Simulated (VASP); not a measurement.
# MgCu2 (Fd-3m) in VASP: single point with r2SCAN

Aim: the single point of MgCu2 with r2SCAN.

Program: VASP 6.6.1. These are calculated values, not measurements. Logs are shortened: lines on timing, memory, paths and dates and some standing lists are left out, and cuts for length are marked.

## Step 1: The crystal as given

It takes space group Fd-3m (No. 227, cubic). Conventional cell: a = 6.959 Å, b = 6.959 Å, c = 6.959 Å, α = 90.00°, β = 90.00°, γ = 90.00°. Around Mg (site symmetry -43m) lie 12 Cu at 2.89 Å and 4 Mg at 3.01 Å. Around Cu (site symmetry -3m) lie 6 Cu at 2.46 Å.

The cell comes from a database or a generator and needn't be the stable form of this composition.

## Step 2: Single point, r2SCAN

The input, POSCAR:

```
MgCu2
1.0
    0.0000000000      3.4796677115      3.4796677115
    3.4796677115      0.0000000000      3.4796677115
    3.4796677115      3.4796677115      0.0000000000
Mg Cu
2 4
Direct
    0.0000000000      0.0000000000      0.0000000000
    0.2500000000      0.2500000000      0.2500000000
    0.6250000000      0.1250000000      0.6250000000
    0.6250000000      0.6250000000      0.1250000000
    0.1250000000      0.6250000000      0.6250000000
    0.6250000000      0.6250000000      0.6250000000
```

The input, INCAR.step1:

```
SYSTEM = MgCu2
PREC = Accurate ; ENCUT = 520
ISMEAR = 0 ; SIGMA = 0.1
LREAL = .FALSE. ; LASPH = .TRUE.
NELM = 100 ; NBANDS = 33
GGA = PE ; ALGO = Normal
EDIFF = 1E-4 ; LWAVE = .TRUE.
LCHARG = .FALSE.
```

The input, INCAR.step2:

```
SYSTEM = MgCu2
PREC = Accurate ; ENCUT = 520
EDIFF = 1E-6 ; ISMEAR = 0
SIGMA = 0.1 ; LREAL = .FALSE.
LASPH = .TRUE. ; NELM = 100
ALGO = Normal ; ISIF = 2
LWAVE = .FALSE. ; LCHARG = .FALSE.
METAGGA = R2SCAN ; LMIXTAU = .TRUE.
NBANDS = 33 ; ISTART = 1
```

The input, KPOINTS:

```
regular mesh
0
G
  10 10 10
  0 0 0
```

Potentials or basis: VASP PAW PBE potentials, release 64 (Mg, Cu).

Command:

```sh
$ cat potpaw_PBE.64/Mg/POTCAR potpaw_PBE.64/Cu/POTCAR > POTCAR
$ cp INCAR.step1 INCAR
$ mpirun -np 1 vasp_std > vasp.out
$ cp INCAR.step2 INCAR
$ mpirun -np 1 vasp_std > vasp.out
```

OUTCAR:

```text
SYSTEM = MgCu2
   PREC = Accurate
   ENCUT = 520
   EDIFF = 1E-6
   ISMEAR = 0
   LREAL = .FALSE.
   LASPH = .TRUE.
   NELM = 100
   ISIF = 2
   METAGGA = R2SCAN
   ISTART = 1

 ion  position               nearest neighbor table
   1  0.000  0.000  0.000-   3 2.89   4 2.89   6 2.89   4 2.89   5 2.89   6 2.89   3 2.89   5 2.89
                             6 2.89   3 2.89   4 2.89   5 2.89   2 3.01   2 3.01   2 3.01   2 3.01
   2  0.250  0.250  0.250-   3 2.89   4 2.89   5 2.89   3 2.89   5 2.89   6 2.89   4 2.89   5 2.89
                             6 2.89   3 2.89   4 2.89   6 2.89   1 3.01   1 3.01   1 3.01   1 3.01
   3  0.625  0.125  0.625-   6 2.46   4 2.46   4 2.46   5 2.46   6 2.46   5 2.46   2 2.89   1 2.89
                             2 2.89   2 2.89   1 2.89   1 2.89
   4  0.625  0.625  0.125-   6 2.46   3 2.46   5 2.46   6 2.46   3 2.46   5 2.46   1 2.89   2 2.89
                             1 2.89   2 2.89   1 2.89   2 2.89
   5  0.125  0.625  0.625-   6 2.46   4 2.46   3 2.46   3 2.46   4 2.46   6 2.46   2 2.89   1 2.89
                             1 2.89   2 2.89   2 2.89   1 2.89
   6  0.625  0.625  0.625-   3 2.46   4 2.46   5 2.46   4 2.46   3 2.46   5 2.46   1 2.89   2 2.89
                             1 2.89   2 2.89   1 2.89   2 2.89

  LATTYP: Found a face centered cubic cell.
 ALAT       =     6.9593354230

  Lattice vectors:

 A1 = (   0.0000000000,   3.4796677115,   3.4796677115)
 A2 = (   3.4796677115,   0.0000000000,   3.4796677115)
 A3 = (   3.4796677115,   3.4796677115,   0.0000000000)

Analysis of symmetry for initial positions (statically):
=====================================================================
 Subroutine PRICEL returns:
 Original cell was already a primitive cell.

 Routine SETGRP: Setting up the symmetry group for a
 face centered cubic supercell.

 Subroutine GETGRP returns: Found 48 space group operations
 (whereof 24 operations were pure point group operations)
 out of a pool of 48 trial point group operations.

The static configuration has the point symmetry T_d .
 The point group associated with its full space group is O_h .

Analysis of symmetry for dynamics (positions and initial velocities):
=====================================================================
 Subroutine PRICEL returns:
 Original cell was already a primitive cell.

 Routine SETGRP: Setting up the symmetry group for a
 face centered cubic supercell.

 Subroutine GETGRP returns: Found 48 space group operations
 (whereof 24 operations were pure point group operations)
 out of a pool of 48 trial point group operations.

The dynamic configuration has the point symmetry T_d .
 The point group associated with its full space group is O_h .

 Subroutine INISYM returns: Found 48 space group operations
 (whereof 24 operations are pure point group operations),
 and found     1 'primitive' translations

----------------------------------------------------------------------------------------

                                     Primitive cell

  volume of cell :      84.2642

  direct lattice vectors                    reciprocal lattice vectors
     0.000000000  3.479667711  3.479667711    -0.143691881  0.143691881  0.143691881
     3.479667711  0.000000000  3.479667711     0.143691881 -0.143691881  0.143691881
     3.479667711  3.479667711  0.000000000     0.143691881  0.143691881 -0.143691881

  length of vectors
     4.920993270  4.920993270  4.920993270     0.248881639  0.248881639  0.248881639

  position of ions in fractional coordinates (direct lattice)
     0.000000000  0.000000000  0.000000000
     0.250000000  0.250000000  0.250000000
     0.625000000  0.125000000  0.625000000
     0.625000000  0.625000000  0.125000000
     0.125000000  0.625000000  0.625000000
     0.625000000  0.625000000  0.625000000

  ion indices of the primitive-cell ions
   primitive index   ion index
                 1           1
                 2           2
                 3           3
                 4           4
                 5           5
                 6           6

----------------------------------------------------------------------------------------

 KPOINTS: regular mesh

Automatic generation of k-mesh.
 Grid dimensions read from file:
 generate k-points for:   10   10   10

 Generating k-lattice:

  Cartesian coordinates                     Fractional coordinates (reciprocal lattice)
    -0.014369188  0.014369188  0.014369188     0.100000000  0.000000000  0.000000000
     0.014369188 -0.014369188  0.014369188     0.000000000  0.100000000  0.000000000
     0.014369188  0.014369188 -0.014369188     0.000000000  0.000000000  0.100000000

  Length of vectors
     0.024888164  0.024888164  0.024888164

  Shift w.r.t. Gamma in fractional coordinates (k-lattice)
     0.000000000  0.000000000  0.000000000

 Subroutine IBZKPT returns following result:
 ===========================================

 Found     47 irreducible k-points:

 Following reciprocal coordinates:
            Coordinates               Weight
  0.000000  0.000000  0.000000      1.000000
  0.100000  0.000000  0.000000      8.000000
  0.200000  0.000000  0.000000      8.000000
  0.300000  0.000000  0.000000      8.000000
  0.400000  0.000000  0.000000      8.000000
  0.500000  0.000000  0.000000      4.000000
[... 16 lines left out ...]
  0.300000  0.300000  0.000000      6.000000
  0.400000  0.300000  0.000000     24.000000
 [... further k-points ...]
   k-points           NKPTS =     47   k-points in BZ     NKDIM =     47   number of bands    NBANDS=     33
   number of dos      NEDOS =    301   number of ions     NIONS =      6
   total plane-waves  NPLWV =  64000
   dimension x,y,z NGX =    40 NGY =   40 NGZ =   40
   dimension x,y,z NGXF=    80 NGYF=   80 NGZF=   80
   ions per type =               2   4
   NGX,Y,Z   is equivalent  to a cutoff of  13.51, 13.51, 13.51 a.u.
   NGXF,Y,Z  is equivalent  to a cutoff of  27.03, 27.03, 27.03 a.u.
 SYSTEM =  MgCu2
   PREC   = accura    normal or accurate (medium, high low for compatibility)
   ISTART =      1    job   : 0-new  1-cont  2-samecut
   ICHARG =      0    charge: 1-file 2-atom 10-const
   ISPIN  =      1    spin polarized calculation?
   LNONCOLLINEAR =      F non collinear calculations
   LSORBIT =      F    spin-orbit coupling
   LASPH  =      T    aspherical Exc in radial PAW
   ENCUT  =  520.0 eV  38.22 Ry    6.18 a.u.   9.15  9.15  9.15*2*pi/ulx,y,z
   NELM   =    100;   NELMIN=  2; NELMDL=  0     # of ELM steps
   EDIFF  = 0.1E-05   stopping-criterion for ELM
   LREAL  =      F    real-space projection
   EDIFFG = 0.1E-04   stopping-criterion for IOM
   NSW    =      0    number of steps for IOM
   IBRION =     -1    ionic relax: 0-MD 1-quasi-New 2-CG
   NFREE  =      0    steps in history (QN), initial steepest desc. (CG)
   ISIF   =      2    stress and relaxation
   ISYM   =      2    0-nonsym 1-usesym 2-fastsym
   POTIM  = 0.5000    time-step for ionic-motion
   TEBEG  =    0.0;   TEEND  =   0.0 temperature during run
   PSTRESS=    0.0 pullay stress
   NELECT =      48.0000    total number of electrons
   NUPDOWN=      -1.0000    fix difference up-down
   EMIN   =  10.00;   EMAX   =-10.00  energy-range for DOS
   EFERMI =   0.00;   METHOD = LEGACY
   ISMEAR =     0;   SIGMA  =   0.10  broadening in eV -4-tet -1-fermi 0-gaus
   EFERMI_NEDOS =   21; number of points for ismear=-14 and -15
   IALGO  =     38    algorithm
   IMIX   =      4    mixing-type and parameters
     AMIX     =   0.40;   BMIX     =  1.00
     AMIX_MAG =   1.60;   BMIX_MAG =  1.00
  volume/ion in A,a.u.               =      14.04        94.77
  Fermi-wavevector in a.u.,A,eV,Ry     =   1.357086  2.564521 25.057622  1.841683
  Thomas-Fermi vector in A             =   2.484035
   LORBIT       =      0    0 simple, 1 ext, 2 COOP (PROOUT), +10 PAW based schemes
   METAGGA = R2SCAN    functional components
   LHFCALC =     F    Hartree Fock is set to
   AEXX    =    0.0000 exact exchange contribution
   IVDW    =     0    specifies the selected vdW correction
   LEPSILON=     F    determine dielectric tensor
   LRPA    =     F    only Hartree local field effects (RPA)
 non-spin polarized calculation
 Gauss-broadening in eV      SIGMA  =   0.10
  energy-cutoff  :      520.00
  volume of cell :       84.26
 maximum number of plane-waves:      2288
 NGX is ok and might be reduce to    40
   NGX = 19   NGY = 19   NGZ = 19

 number of electron      47.9999949 magnetization

 Free energy of the ion-electron system (eV)
  ---------------------------------------------------
  ext. energy  EPLUGINS =         0.00000000
  ---------------------------------------------------
  free energy    TOTEN  =       -52.39108712 eV

  energy without entropy =      -52.37926430  energy(sigma->0) =      -52.38517571

 E-fermi :   5.7113     XC(G=0): -12.0460

 val. band max:        5.7083517609   @ k =   0.3000   0.2000   0.1000
 cond. band min:       5.7129544933   @ k =   0.3000   0.0000   0.0000
 fundamental gap:      0.0046027324
 Fermi energy:         5.7113278817

 k-point     1 :       0.0000    0.0000    0.0000
  band No.  band energies     occupation
      1      -3.4233      2.00000
      2       0.4808      2.00000
      3       1.2498      2.00000
      4       1.2498      2.00000
      5       1.2498      2.00000
      6       1.5684      2.00000
[... 25 lines left out ...]
     32      12.3969      0.00000
     33      12.3969      0.00000

 k-point     2 :       0.1000    0.0000    0.0000
  band No.  band energies     occupation
      1      -3.3236      2.00000
      2       0.5105      2.00000
      3       1.2497      2.00000
      4       1.2745      2.00000
      5       1.2745      2.00000
      6       1.5321      2.00000
[... 25 lines left out ...]
     32      11.9524      0.00000
     33      12.8405      0.00000
[... 754 lines left out ...]
     32      13.1315      0.00000
     33      13.5103      0.00000

 k-point    24 :       0.4000    0.3000    0.0000
  band No.  band energies     occupation
      1      -1.7825      2.00000
      2       0.8661      2.00000
      3       0.9552      2.00000
      4       1.3464      2.00000
      5       1.6161      2.00000
      6       1.6270      2.00000
[... 25 lines left out ...]
     32      14.0233      0.00000
     33      14.7548      0.00000

 [... further k-points ...]

------------------------ aborting loop because EDIFF is reached ----------------------------------------

  FORCE on cell =-STRESS in cart. coord.  units (eV):
  Direction    XX          YY          ZZ          XY          YZ          ZX
  --------------------------------------------------------------------------------------
  -------------------------------------------------------------------------------------
  Total        0.0692959      0.0692959      0.0692959      0.0000000      0.0000000     -0.0000000
  in kB        1.3175732      1.3175732      1.3175732      0.0000000      0.0000000     -0.0000000
  external PRESSURE =       1.3175732 kB  Pullay stress =       0.0000000 kB

 VOLUME and BASIS-vectors are now :
 -----------------------------------------------------------------------------
  energy-cutoff  :      520.00
  volume of cell :       84.26
      direct lattice vectors                 reciprocal lattice vectors
     0.000000000  3.479667711  3.479667711    -0.143691881  0.143691881  0.143691881
     3.479667711  0.000000000  3.479667711     0.143691881 -0.143691881  0.143691881
     3.479667711  3.479667711  0.000000000     0.143691881  0.143691881 -0.143691881

 POSITION                                       TOTAL-FORCE (eV/Angst)
 -----------------------------------------------------------------------------------
      0.00000      0.00000      0.00000        -0.000000     -0.000000     -0.000000
      1.73983      1.73983      1.73983         0.000000      0.000000      0.000000
      2.60975      4.34958      2.60975        -0.000000      0.000000     -0.000000
      2.60975      2.60975      4.34958        -0.000000      0.000000     -0.000000
      4.34958      2.60975      2.60975        -0.000000      0.000000     -0.000000
      4.34958      4.34958      4.34958        -0.000000      0.000000     -0.000000
 -----------------------------------------------------------------------------------
    total drift:                                0.000000      0.000000      0.000000

  FREE ENERGIE OF THE ION-ELECTRON SYSTEM (eV)
  ---------------------------------------------------
  free  energy   TOTEN  =       -52.3910871152 eV

  energy  without entropy=      -52.3792642954  energy(sigma->0) =      -52.38517571
```

It took 6.6 min on 1 thread of AMD EPYC 9R45 (Zen 5), shared host; peak memory 0.29 GiB.

What came out:

```yaml
Free_energy: -52.3911 eV
Pressure: 0.1 GPa
Band_gap_on_the_k_mesh: none (metal or under the smearing width)
```

Caveat: the PAW data sets were made with another functional, which shifts forces and pressure a little.
